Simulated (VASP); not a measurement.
# GdNi2 (Fd-3m) in VASP: single point with PBE+U

Aim: the single point of GdNi2 with PBE+U.

Program: VASP 6.6.1. These are calculated values, not measurements. Logs are shortened: lines on timing, memory, paths and dates and some standing lists are left out, and cuts for length are marked.

## Step 1: The cell of the first run

Symmetry: Fd-3m, No. 227, cubic system. The conventional cell has a = 7.146 Å, b = 7.146 Å, c = 7.146 Å, α = 90.00°, β = 90.00°, γ = 90.00°. Gd (site symmetry -43m) has 12 Ni at 2.96 Å and 4 Gd at 3.09 Å within 3.9 Å. Ni (site symmetry -3m) has 6 Ni at 2.53 Å and 6 Gd at 2.96 Å within 3.3 Å.

## Step 2: Single point, PBE+U, collinear spin, ferromagnetic start

Input file INCAR:

```
PREC     = Accurate       # precision mode
ENCUT    = 520            # plane-wave cutoff, eV
EDIFF    = 1E-6           # SCF threshold, eV
ISMEAR   = 0              # smearing method
SIGMA    = 0.05           # smearing width, eV
LREAL    = False          # projectors in reciprocal space
LASPH    = True           # aspherical terms in the spheres
NELM     = 150            # most SCF steps
ALGO     = Normal         # electronic algorithm
ISIF     = 2              # what is computed and relaxed
LWAVE    = False          # write WAVECAR
LCHARG   = False          # write CHGCAR
ISPIN    = 2              # spin polarisation
MAGMOM   = 7 7 0.8 0.8 0.8 0.8 # initial moments
LORBIT   = 11             # projections on sites
LMAXMIX  = 6              # l up to which the mixer works
LDAU     = True           # DFT+U
LDAUTYPE = 2            
LDAUL    = 3 -1           # shell
LDAUU    = 6 0            # U, eV
LDAUJ    = 0 0          
LDAUPRINT= 1            
GGA      = PE             # functional
NBANDS   = 51             # bands
```

Input file KPOINTS:

```
regular mesh
0
Gamma
  6 6 6
```

Input file POSCAR:

```
GdNi2
1.0
    0.0000000000      3.5730754009      3.5730754009
    3.5730754009      0.0000000000      3.5730754009
    3.5730754009      3.5730754009      0.0000000000
Gd Ni
2 4
Direct
    0.0000000000      0.0000000000      0.0000000000
    0.2500000000      0.2500000000      0.2500000000
    0.6250000000      0.6250000000      0.6250000000
    0.1250000000      0.6250000000      0.6250000000
    0.6250000000      0.1250000000      0.6250000000
    0.6250000000      0.6250000000      0.1250000000
```

Potentials or basis: VASP PAW PBE potentials, release 64 (Gd, Ni).

Run with:

```console
cat potpaw_PBE.64/Gd/POTCAR potpaw_PBE.64/Ni/POTCAR > POTCAR
mpirun -np 1 vasp_std > vasp.out
```

OUTCAR:

```text
PREC = Accurate
   ENCUT = 520
   EDIFF = 1E-6
   ISMEAR = 0
   LREAL = False
   LASPH = True
   NELM = 150
   ISIF = 2
   ISPIN = 2
   LORBIT = 11
   GGA = PE

 ion  position               nearest neighbor table
   1  0.000  0.000  0.000-   4 2.96   5 2.96   4 2.96   5 2.96   6 2.96   6 2.96   3 2.96   3 2.96
                             5 2.96   6 2.96   3 2.96   4 2.96   2 3.09   2 3.09   2 3.09   2 3.09
   2  0.250  0.250  0.250-   4 2.96   5 2.96   6 2.96   4 2.96   5 2.96   3 2.96   3 2.96   4 2.96
                             6 2.96   3 2.96   5 2.96   6 2.96   1 3.09   1 3.09   1 3.09   1 3.09
   3  0.625  0.625  0.625-   4 2.53   5 2.53   6 2.53   6 2.53   5 2.53   4 2.53   1 2.96   2 2.96
                             1 2.96   2 2.96   1 2.96   2 2.96
   4  0.125  0.625  0.625-   3 2.53   6 2.53   5 2.53   3 2.53   5 2.53   6 2.53   2 2.96   2 2.96
                             1 2.96   1 2.96   2 2.96   1 2.96
   5  0.625  0.125  0.625-   3 2.53   6 2.53   3 2.53   4 2.53   6 2.53   4 2.53   2 2.96   2 2.96
                             1 2.96   1 2.96   1 2.96   2 2.96
   6  0.625  0.625  0.125-   3 2.53   3 2.53   4 2.53   5 2.53   5 2.53   4 2.53   1 2.96   2 2.96
                             1 2.96   2 2.96   1 2.96   2 2.96

  LATTYP: Found a face centered cubic cell.
 ALAT       =     7.1461508018

  Lattice vectors:

 A1 = (   0.0000000000,   3.5730754009,   3.5730754009)
 A2 = (   3.5730754009,   0.0000000000,   3.5730754009)
 A3 = (   3.5730754009,   3.5730754009,   0.0000000000)

Analysis of symmetry for initial positions (statically):
=====================================================================
 Subroutine PRICEL returns:
 Original cell was already a primitive cell.

 Routine SETGRP: Setting up the symmetry group for a
 face centered cubic supercell.

 Subroutine GETGRP returns: Found 48 space group operations
 (whereof 24 operations were pure point group operations)
 out of a pool of 48 trial point group operations.

The static configuration has the point symmetry T_d .
 The point group associated with its full space group is O_h .

Analysis of symmetry for dynamics (positions and initial velocities):
=====================================================================
 Subroutine PRICEL returns:
 Original cell was already a primitive cell.

 Routine SETGRP: Setting up the symmetry group for a
 face centered cubic supercell.

 Subroutine GETGRP returns: Found 48 space group operations
 (whereof 24 operations were pure point group operations)
 out of a pool of 48 trial point group operations.

The dynamic configuration has the point symmetry T_d .
 The point group associated with its full space group is O_h .

Analysis of structural, dynamic, and magnetic symmetry:
=====================================================================
 Subroutine PRICEL returns:
 Original cell was already a primitive cell.

 Routine SETGRP: Setting up the symmetry group for a
 face centered cubic supercell.

 Subroutine GETGRP returns: Found 48 space group operations
 (whereof 24 operations were pure point group operations)
 out of a pool of 48 trial point group operations.

The overall configuration has the point symmetry T_d .
 The point group associated with its full space group is O_h .

 Subroutine INISYM returns: Found 48 space group operations
 (whereof 24 operations are pure point group operations),
 and found     1 'primitive' translations

----------------------------------------------------------------------------------------

                                     Primitive cell

  volume of cell :      91.2340
[... 171 lines left out ...]

atom =   2  type =  1  l = 3

 onsite density matrix

spin component  1

  0.9902  0.0000 -0.0000 -0.0000 -0.0000  0.0000  0.0000
  0.0000  0.9893 -0.0000  0.0000 -0.0000  0.0000 -0.0000
 -0.0000 -0.0000  0.9902  0.0000 -0.0000  0.0000  0.0000
 -0.0000  0.0000  0.0000  0.9901 -0.0000 -0.0000  0.0000
 -0.0000 -0.0000 -0.0000 -0.0000  0.9902  0.0000  0.0000
  0.0000  0.0000  0.0000 -0.0000  0.0000  0.9902  0.0000
  0.0000 -0.0000  0.0000  0.0000  0.0000  0.0000  0.9902

spin component  2

  0.0049 -0.0000  0.0001 -0.0000  0.0000 -0.0000 -0.0000
 -0.0000  0.0031  0.0000  0.0000  0.0000 -0.0000  0.0000
  0.0001  0.0000  0.0049 -0.0000  0.0000  0.0000 -0.0000
 -0.0000  0.0000 -0.0000  0.0050 -0.0000  0.0000  0.0000
  0.0000  0.0000  0.0000 -0.0000  0.0049 -0.0000 -0.0001
 -0.0000 -0.0000  0.0000  0.0000 -0.0000  0.0048  0.0000
 -0.0000  0.0000 -0.0000  0.0000 -0.0001  0.0000  0.0049

 occupancies and eigenvectors

  o =  0.0031  v =  0.0000  0.0000  0.0000  0.0000  0.0000  0.0000  0.0000  0.0000 -1.0000  0.0000  0.0000  0.0000 -0.0000  0.0000      0.0000  0.0000  0.0000  0.0000  0.0000  0.0000  0.0000  0.0000  0.0000  0.0000  0.0000  0.0000  0.0000  0.0000
  o =  0.0048  v =  0.0000  0.0000  0.0000  0.0000  0.0000  0.0000  0.0000  0.6124  0.0000 -0.7906  0.0000 -0.0000  0.0000  0.0000      0.0000  0.0000  0.0000  0.0000  0.0000  0.0000  0.0000  0.0000  0.0000  0.0000  0.0000  0.0000  0.0000  0.0000
  o =  0.0048  v =  0.0000  0.0000  0.0000  0.0000  0.0000  0.0000  0.0000  0.0000  0.0000  0.0000  0.0000  0.7906  0.0002  0.6124      0.0000  0.0000  0.0000  0.0000  0.0000  0.0000  0.0000  0.0000  0.0000  0.0000  0.0000  0.0000  0.0000  0.0000
  o =  0.0048  v =  0.0000  0.0000  0.0000  0.0000  0.0000  0.0000  0.0000  0.0000 -0.0000  0.0000 -0.0000 -0.0001  1.0000 -0.0001      0.0000  0.0000  0.0000  0.0000  0.0000  0.0000  0.0000  0.0000  0.0000  0.0000  0.0000  0.0000  0.0000  0.0000
  o =  0.0050  v =  0.0000  0.0000  0.0000  0.0000  0.0000  0.0000  0.0000  0.0000  0.0000  0.0000  1.0000 -0.0001  0.0000  0.0001      0.0000  0.0000  0.0000  0.0000  0.0000  0.0000  0.0000  0.0000  0.0000  0.0000  0.0000  0.0000  0.0000  0.0000
  o =  0.0050  v =  0.0000  0.0000  0.0000  0.0000  0.0000  0.0000  0.0000 -0.7906  0.0000 -0.6124  0.0000 -0.0000  0.0000  0.0000      0.0000  0.0000  0.0000  0.0000  0.0000  0.0000  0.0000  0.0000  0.0000  0.0000  0.0000  0.0000  0.0000  0.0000
  o =  0.0050  v =  0.0000  0.0000  0.0000  0.0000  0.0000  0.0000  0.0000  0.0000 -0.0000 -0.0000  0.0001  0.6124  0.0000 -0.7906      0.0000  0.0000  0.0000  0.0000  0.0000  0.0000  0.0000  0.0000  0.0000  0.0000  0.0000  0.0000  0.0000  0.0000
  o =  0.9893  v =  0.0000  1.0000  0.0000  0.0000  0.0000  0.0000  0.0000  0.0000  0.0000  0.0000  0.0000  0.0000  0.0000  0.0000      0.0000  0.0000  0.0000  0.0000  0.0000  0.0000  0.0000  0.0000  0.0000  0.0000  0.0000  0.0000  0.0000  0.0000
  o =  0.9901  v =  0.0000  0.0000  0.0000  0.0213  0.6122 -0.0000 -0.7904  0.0000  0.0000  0.0000  0.0000  0.0000  0.0000  0.0000      0.0000  0.0000  0.0000  0.0000  0.0000  0.0000  0.0000  0.0000  0.0000  0.0000  0.0000  0.0000  0.0000  0.0000
  o =  0.9901  v =  0.7906 -0.0000  0.6124 -0.0000 -0.0000 -0.0000  0.0000  0.0000  0.0000  0.0000  0.0000  0.0000  0.0000  0.0000      0.0000  0.0000  0.0000  0.0000  0.0000  0.0000  0.0000  0.0000  0.0000  0.0000  0.0000  0.0000  0.0000  0.0000
  o =  0.9901  v = -0.0000  0.0000 -0.0000 -0.9998  0.0130 -0.0000 -0.0168  0.0000  0.0000  0.0000  0.0000  0.0000  0.0000  0.0000      0.0000  0.0000  0.0000  0.0000  0.0000  0.0000  0.0000  0.0000  0.0000  0.0000  0.0000  0.0000  0.0000  0.0000
  o =  0.9902  v =  0.0000 -0.0000 -0.0000 -0.0000 -0.0004  1.0000 -0.0003  0.0000  0.0000  0.0000  0.0000  0.0000  0.0000  0.0000      0.0000  0.0000  0.0000  0.0000  0.0000  0.0000  0.0000  0.0000  0.0000  0.0000  0.0000  0.0000  0.0000  0.0000
  o =  0.9902  v =  0.0000  0.0000 -0.0000 -0.0000 -0.7906 -0.0006 -0.6124  0.0000  0.0000  0.0000  0.0000  0.0000  0.0000  0.0000      0.0000  0.0000  0.0000  0.0000  0.0000  0.0000  0.0000  0.0000  0.0000  0.0000  0.0000  0.0000  0.0000  0.0000
  o =  0.9902  v = -0.6124 -0.0000  0.7906  0.0000 -0.0000  0.0000 -0.0000  0.0000  0.0000  0.0000  0.0000  0.0000  0.0000  0.0000      0.0000  0.0000  0.0000  0.0000  0.0000  0.0000  0.0000  0.0000  0.0000  0.0000  0.0000  0.0000  0.0000  0.0000

 number of electron      76.0000006 magnetization      14.1743663

 Free energy of the ion-electron system (eV)
  ---------------------------------------------------
  ext. energy  EPLUGINS =         0.00000000
  ---------------------------------------------------
  free energy    TOTEN  =       -46.89861836 eV

  energy without entropy =      -46.89665583  energy(sigma->0) =      -46.89763710

 E-fermi :   6.9557     XC(G=0): -12.3788

 val. band max:        6.9460767003   @ k =   0.0000   0.0000   0.0000
 cond. band min:       7.0107419647   @ k =   0.3333   0.0000   0.0000
 fundamental gap:      0.0646652644
 Fermi energy:         6.9556520314

 spin component 1

 k-point     1 :       0.0000    0.0000    0.0000
  band No.  band energies     occupation
      1     -38.1473      1.00000
      2     -37.8879      1.00000
      3     -15.8357      1.00000
      4     -15.8357      1.00000
      5     -15.8357      1.00000
      6     -15.1478      1.00000
[... 837 lines left out ...]
     49       8.6531      0.00000
     50       8.6531      0.00000
 Fermi energy:         6.9556520314

 spin component 2

 k-point     1 :       0.0000    0.0000    0.0000
  band No.  band energies     occupation
      1     -34.9702      1.00000
      2     -34.6566      1.00000
      3     -13.6618      1.00000
      4     -13.6618      1.00000
      5     -13.6618      1.00000
      6     -12.8745      1.00000
[... 837 lines left out ...]
     49      10.9567      0.00000
     50      10.9569      0.00000
 [bands above 50 left out]

------------------------ aborting loop because EDIFF is reached ----------------------------------------

  FORCE on cell =-STRESS in cart. coord.  units (eV):
  Direction    XX          YY          ZZ          XY          YZ          ZX
  --------------------------------------------------------------------------------------
  -------------------------------------------------------------------------------------
  Total        2.6355762      2.6355762      2.6355762      0.0000000      0.0000000      0.0000000
  in kB       46.2838653     46.2838653     46.2838653      0.0000000      0.0000000      0.0000000
  external PRESSURE =      46.2838653 kB  Pullay stress =       0.0000000 kB

 VOLUME and BASIS-vectors are now :
 -----------------------------------------------------------------------------
  energy-cutoff  :      520.00
  volume of cell :       91.23
      direct lattice vectors                 reciprocal lattice vectors
     0.000000000  3.573075401  3.573075401    -0.139935474  0.139935474  0.139935474
     3.573075401  0.000000000  3.573075401     0.139935474 -0.139935474  0.139935474
     3.573075401  3.573075401  0.000000000     0.139935474  0.139935474 -0.139935474

 POSITION                                       TOTAL-FORCE (eV/Angst)
 -----------------------------------------------------------------------------------
      0.00000      0.00000      0.00000        -0.000000     -0.000000     -0.000000
      1.78654      1.78654      1.78654         0.000000      0.000000      0.000000
      4.46634      4.46634      4.46634         0.000000     -0.000000      0.000000
      4.46634      2.67981      2.67981        -0.000000     -0.000000     -0.000000
      2.67981      4.46634      2.67981         0.000000     -0.000000      0.000000
      2.67981      2.67981      4.46634        -0.000000     -0.000000     -0.000000
 -----------------------------------------------------------------------------------
    total drift:                               -0.000000     -0.000000      0.000000

  FREE ENERGIE OF THE ION-ELECTRON SYSTEM (eV)
  ---------------------------------------------------
  free  energy   TOTEN  =       -46.8986183593 eV

  energy  without entropy=      -46.8966558327  energy(sigma->0) =      -46.89763710

 total charge

# of ion       s       p       d       f       tot
--------------------------------------------------
    1        2.076   5.597   0.678   6.956  15.307
    2        2.076   5.597   0.678   6.956  15.307
    3        0.523   0.433   8.338   0.000   9.294
    4        0.523   0.433   8.338   0.000   9.294
    5        0.523   0.433   8.338   0.000   9.294
    6        0.523   0.433   8.338   0.000   9.294
--------------------------------------------------
tot          6.245  12.924  34.710  13.913  67.792

 magnetization (x)

# of ion       s       p       d       f       tot
--------------------------------------------------
    1        0.007  -0.070   0.121   6.893   6.950
    2        0.007  -0.070   0.121   6.893   6.950
    3       -0.005   0.019  -0.124   0.000  -0.110
    4       -0.005   0.019  -0.124   0.000  -0.110
    5       -0.005   0.019  -0.124   0.000  -0.110
    6       -0.005   0.019  -0.124   0.000  -0.110
--------------------------------------------------
tot         -0.006  -0.064  -0.255  13.785  13.461
```

Wall time 6.9 min (1 thread of Intel Xeon Platinum 8259CL at 2.50GHz (Skylake/Cascade Lake), shared host); peak memory 0.35 GiB.

Results:

```
Free energy                                           : -46.8986 eV
Pressure                                              : 4.6 GPa
Net moment                                            : 14.17 μB per cell
Site moments                                          : Gd +6.95; Ni -0.11 μB
Valence electrons inside the program's atomic spheres : Gd 15.31; Ni 9.29
```

Eigenvalues of the final occupation matrices:
| site | spin | trace | eigenvalues |
| --- | --- | --- | --- |
| site 1 f | 1 | 6.93 | 0.99 0.99 0.99 0.99 0.99 0.99 0.99 |
| site 1 f | 2 | 0.03 | 0.00 0.00 0.00 0.00 0.01 0.01 0.01 |
| site 2 f | 1 | 6.93 | 0.99 0.99 0.99 0.99 0.99 0.99 0.99 |
| site 2 f | 2 | 0.03 | 0.00 0.00 0.00 0.00 0.01 0.01 0.01 |

Caveat: the cell stands under pressure; spin-orbit coupling is left out, which moves the levels of the heavy elements.
